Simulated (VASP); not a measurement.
# CeCo3B2 in VASP: settings compared, part 2 of 2

VASP 6.6.1.

## (3) Single point, r2SCAN+D4

POSCAR reads:

```
CeCo3B2
1.0
    5.0610000000      0.0000000000      0.0000000000
   -2.5305000000      4.3829500000      0.0000000000
    0.0000000000      0.0000000000      3.0380000000
Co B Ce
3 2 1
Direct
    0.5000000000      0.0000000000      0.5000000000
    0.5000000000      0.5000000000      0.5000000000
    0.0000000000      0.5000000000      0.5000000000
    0.3333000000      0.6667000000      0.0000000000
    0.6666000000      0.3333000000      0.0000000000
    0.0000000000      0.0000000000      0.0000000000
```

INCAR.step1 reads:

```
SYSTEM = CeCo3B2
  PREC = Accurate
  ENCUT = 520
  ISMEAR = -1
  SIGMA = 0.1
  LREAL = .False.
  LASPH = .True.
  NELM = 100
  NBANDS = 32
  GGA = PE
  ALGO = Normal
  EDIFF = 1E-4
  LWAVE = .True.
  LCHARG = .False.
```

INCAR.step2 reads:

```
SYSTEM = CeCo3B2
  PREC = Accurate
  ENCUT = 520
  EDIFF = 1E-6
  ISMEAR = -1
  SIGMA = 0.1
  LREAL = .False.
  LASPH = .True.
  NELM = 100
  ALGO = Normal
  ISIF = 2
  LWAVE = .False.
  LCHARG = .True.
  METAGGA = R2SCAN
  LMIXTAU = .True.
  IVDW = 13
  VDW_S6 = 1.0
  VDW_S8 = 0.6018749
  VDW_A1 = 0.51559235
  VDW_A2 = 5.77342911
  LELF = .True.
  LVHAR = .True.
  NBANDS = 32
  ISTART = 1
```

KPOINTS reads:

```
regular mesh
0
Gamma
  4 4 6
  0 0 0
```

Potentials or basis: VASP PAW PBE potentials, release 64 (Co, B, Ce).

Launch:

```
$ cat potpaw_PBE.64/Co/POTCAR potpaw_PBE.64/B/POTCAR potpaw_PBE.64/Ce/POTCAR > POTCAR
$ cp INCAR.step1 INCAR
$ mpirun -np 1 vasp_std > vasp.out
$ cp INCAR.step2 INCAR
$ mpirun -np 1 vasp_std > vasp.out
```

OUTCAR:

```text
SYSTEM = CeCo3B2
   PREC = Accurate
   ENCUT = 520
   EDIFF = 1E-6
   ISMEAR = -1
   LREAL = .False.
   LASPH = .True.
   NELM = 100
   ISIF = 2
   METAGGA = R2SCAN
   IVDW = 13
   ISTART = 1

 ion  position               nearest neighbor table
   1  0.500  0.000  0.500-   4 2.11   5 2.11   4 2.11   5 2.11   2 2.53   3 2.53   2 2.53   3 2.53
                             6 2.95   6 2.95   6 2.95   6 2.95
   2  0.500  0.500  0.500-   5 2.11   5 2.11   4 2.11   4 2.11   1 2.53   1 2.53   3 2.53   3 2.53
                             6 2.95   6 2.95   6 2.95   6 2.95
   3  0.000  0.500  0.500-   4 2.11   4 2.11   5 2.11   5 2.11   1 2.53   1 2.53   2 2.53   2 2.53
                             6 2.95   6 2.95   6 2.95   6 2.95
   4  0.333  0.667  0.000-   1 2.11   1 2.11   3 2.11   3 2.11   2 2.11   2 2.11
   5  0.667  0.333  0.000-   1 2.11   1 2.11   2 2.11   2 2.11   3 2.11   3 2.11
   6  0.000  0.000  0.000-   2 2.95   3 2.95   2 2.95   3 2.95   3 2.95   3 2.95   2 2.95   2 2.95
                             1 2.95   1 2.95   1 2.95   1 2.95

  LATTYP: Found a hexagonal cell.
 ALAT       =     5.0610000000
 C/A-ratio  =     0.6002766252

  Lattice vectors:

 A1 = (   5.0610000000,   0.0000000000,   0.0000000000)
 A2 = (  -2.5305000000,   4.3829500000,   0.0000000000)
 A3 = (   0.0000000000,   0.0000000000,   3.0380000000)

Analysis of symmetry for initial positions (statically):
=====================================================================
 Subroutine PRICEL returns:
 Original cell was already a primitive cell.

 Routine SETGRP: Setting up the symmetry group for a
 hexagonal supercell.

 Subroutine GETGRP returns: Found  4 space group operations
 (whereof  4 operations were pure point group operations)
 out of a pool of 24 trial point group operations.

The static configuration has the point symmetry C_2v.

Analysis of symmetry for dynamics (positions and initial velocities):
=====================================================================
 Subroutine PRICEL returns:
[... 140 lines left out ...]
  Thomas-Fermi vector in A             =   2.550713
   LORBIT       =      0    0 simple, 1 ext, 2 COOP (PROOUT), +10 PAW based schemes
   METAGGA = R2SCAN    functional components
   LHFCALC =     F    Hartree Fock is set to
   AEXX    =    0.0000 exact exchange contribution
   IVDW    =    13    specifies the selected vdW correction
   LEPSILON=     F    determine dielectric tensor
   LRPA    =     F    only Hartree local field effects (RPA)
 non-spin polarized calculation
  energy-cutoff  :      520.00
  volume of cell :       67.39
 maximum number of plane-waves:      1826
 NGX is ok and might be reduce to    40
   NGX = 19   NGY = 19   NGZ = 11

 number of electron      45.0000015 magnetization

 Free energy of the ion-electron system (eV)
  ---------------------------------------------------
  ext. energy  EPLUGINS =         0.00000000
  ---------------------------------------------------
  free energy    TOTEN  =       -87.56043765 eV

  energy without entropy =      -87.44929991  energy(sigma->0) =      -87.50486878

 E-fermi :  10.1249     XC(G=0): -13.9112

 val. band max:       10.1176737156   @ k =   0.0000   0.5000   0.3333
 cond. band min:      10.1379168864   @ k =   0.2500  -0.0000   0.3333
 fundamental gap:      0.0202431708
 Fermi energy:        10.1249450320

 k-point     1 :       0.0000    0.0000    0.0000
  band No.  band energies     occupation
      1     -25.6782      2.00000
      2      -8.0860      2.00000
      3      -8.0859      2.00000
      4      -6.4847      2.00000
      5      -1.1924      2.00000
      6       3.3886      2.00000
[... 829 lines left out ...]
     31      11.3012      0.00002
     32      11.3131      0.00001

 [... further k-points ...]

------------------------ aborting loop because EDIFF is reached ----------------------------------------

  DFT-D4 for vdW energy calculation

  Edisp (eV):   -0.84339

  FORCE on cell =-STRESS in cart. coord.  units (eV):
  Direction    XX          YY          ZZ          XY          YZ          ZX
  --------------------------------------------------------------------------------------
  -------------------------------------------------------------------------------------
  Total      -3.65602    -3.65794    -4.42809     0.00000     0.00000     0.00000
  in kB     -86.92166   -86.96730  -105.27762     0.00000     0.00000     0.00000
  external pressure =      -93.06 kB  Pullay stress =        0.00 kB

 VOLUME and BASIS-vectors are now :
 -----------------------------------------------------------------------------
  energy-cutoff  :      520.00
  volume of cell :       67.39
      direct lattice vectors                 reciprocal lattice vectors
     5.061000000  0.000000000  0.000000000     0.197589409  0.114078418  0.000000000
    -2.530500000  4.382950000  0.000000000     0.000000000  0.228156835  0.000000000
     0.000000000  0.000000000  3.038000000     0.000000000  0.000000000  0.329163924

 POSITION                                       TOTAL-FORCE (eV/Angst)
 -----------------------------------------------------------------------------------
      2.53050      0.00000      1.51900        -0.000323      0.000000      0.000000
      1.26525      2.19148      1.51900        -0.000718      0.000230      0.000000
     -1.26525      2.19148      1.51900        -0.000718     -0.000230      0.000000
     -0.00025      2.92211      0.00000         0.001336     -0.001516      0.000000
      2.53025      1.46084      0.00000         0.001336      0.001516      0.000000
      0.00000      0.00000      0.00000        -0.000914      0.000000      0.000000
 -----------------------------------------------------------------------------------
    total drift:                                0.000007      0.000000      0.000000

  FREE ENERGIE OF THE ION-ELECTRON SYSTEM (eV)
  ---------------------------------------------------
  free  energy   TOTEN  =       -88.4038289085 eV

  energy  without entropy=      -88.2926911692  energy(sigma->0) =      -88.34826004
```

OUTCAR.step1:

```text
SYSTEM = CeCo3B2
   PREC = Accurate
   ENCUT = 520
   ISMEAR = -1
   LREAL = .False.
   LASPH = .True.
[... 1081 lines left out ...]
     -0.00025      2.92211      0.00000         0.001310     -0.001842      0.000000
      2.53025      1.46084      0.00000         0.001310      0.001842      0.000000
      0.00000      0.00000      0.00000        -0.000833     -0.000000      0.000000
 -----------------------------------------------------------------------------------
    total drift:                               -0.000042      0.000000      0.000000

  FREE ENERGIE OF THE ION-ELECTRON SYSTEM (eV)
  ---------------------------------------------------
  free  energy   TOTEN  =       -43.4579316437 eV

  energy  without entropy=      -43.3252615925  energy(sigma->0) =      -43.39159662
```

OSZICAR.step1:

```text
N       E                     dE             d eps       ncg     rms          rms(c)
DAV:   1     0.327466951729E+03    0.32747E+03   -0.18693E+04  1800   0.184E+03
[... 14 lines left out ...]
DAV:  16    -0.434604786378E+02    0.34209E-03   -0.31756E-03  2880   0.411E-01    0.698E-01
DAV:  17    -0.434582322363E+02    0.22464E-02   -0.91172E-03  2720   0.841E-01    0.291E-01
DAV:  18    -0.434580890862E+02    0.14315E-03   -0.10669E-03  2256   0.362E-01    0.167E-01
DAV:  19    -0.434579530317E+02    0.13605E-03   -0.37477E-04  2096   0.217E-01    0.125E-01
DAV:  20    -0.434581437280E+02   -0.19070E-03   -0.61003E-04  1984   0.245E-01    0.170E-01
DAV:  21    -0.434579479443E+02    0.19578E-03   -0.19906E-04  1816   0.159E-01    0.684E-02
DAV:  22    -0.434579316437E+02    0.16301E-04   -0.34503E-05  1136   0.477E-02
   1 F= -.43457932E+02 E0= -.43391597E+02  d E =-.132670E+00
```

Wall time 19 min (1 thread of AMD EPYC, shared host); peak memory 0.22 GiB.

What came out:

```
Free energy                : -88.4038 eV
Pressure                   : -9.3 GPa
Band gap on the k mesh     : zero (an odd number of electrons rules out a gap without spin polarisation)
Dispersion energy per atom : -0.141 eV
```

Forces on the atoms (eV/Å):
```
Co   0.000  0.000  0.000
Co  -0.001  0.000  0.000
Co  -0.001  0.000  0.000
B    0.001 -0.002  0.000
B    0.001  0.002  0.000
Ce  -0.001  0.000  0.000
```

Stress tensor (GPa, compression positive):
```
 -8.69   0.00   0.00
  0.00  -8.70   0.00
  0.00   0.00 -10.53
```

Caveat: the cell stands under tension; the PAW data sets were made with another functional, which shifts forces and pressure a little; spin-orbit coupling is left out, which moves the levels of the heavy elements; the run has no spin polarisation; semilocal functionals describe open f shells poorly, which spoils levels, moments and volumes. Spin polarisation is off, so any magnetic state and its effect on volume and gap are missing.

The gap in the log of VASP goes by the Fermi energy; the results here count the filled bands.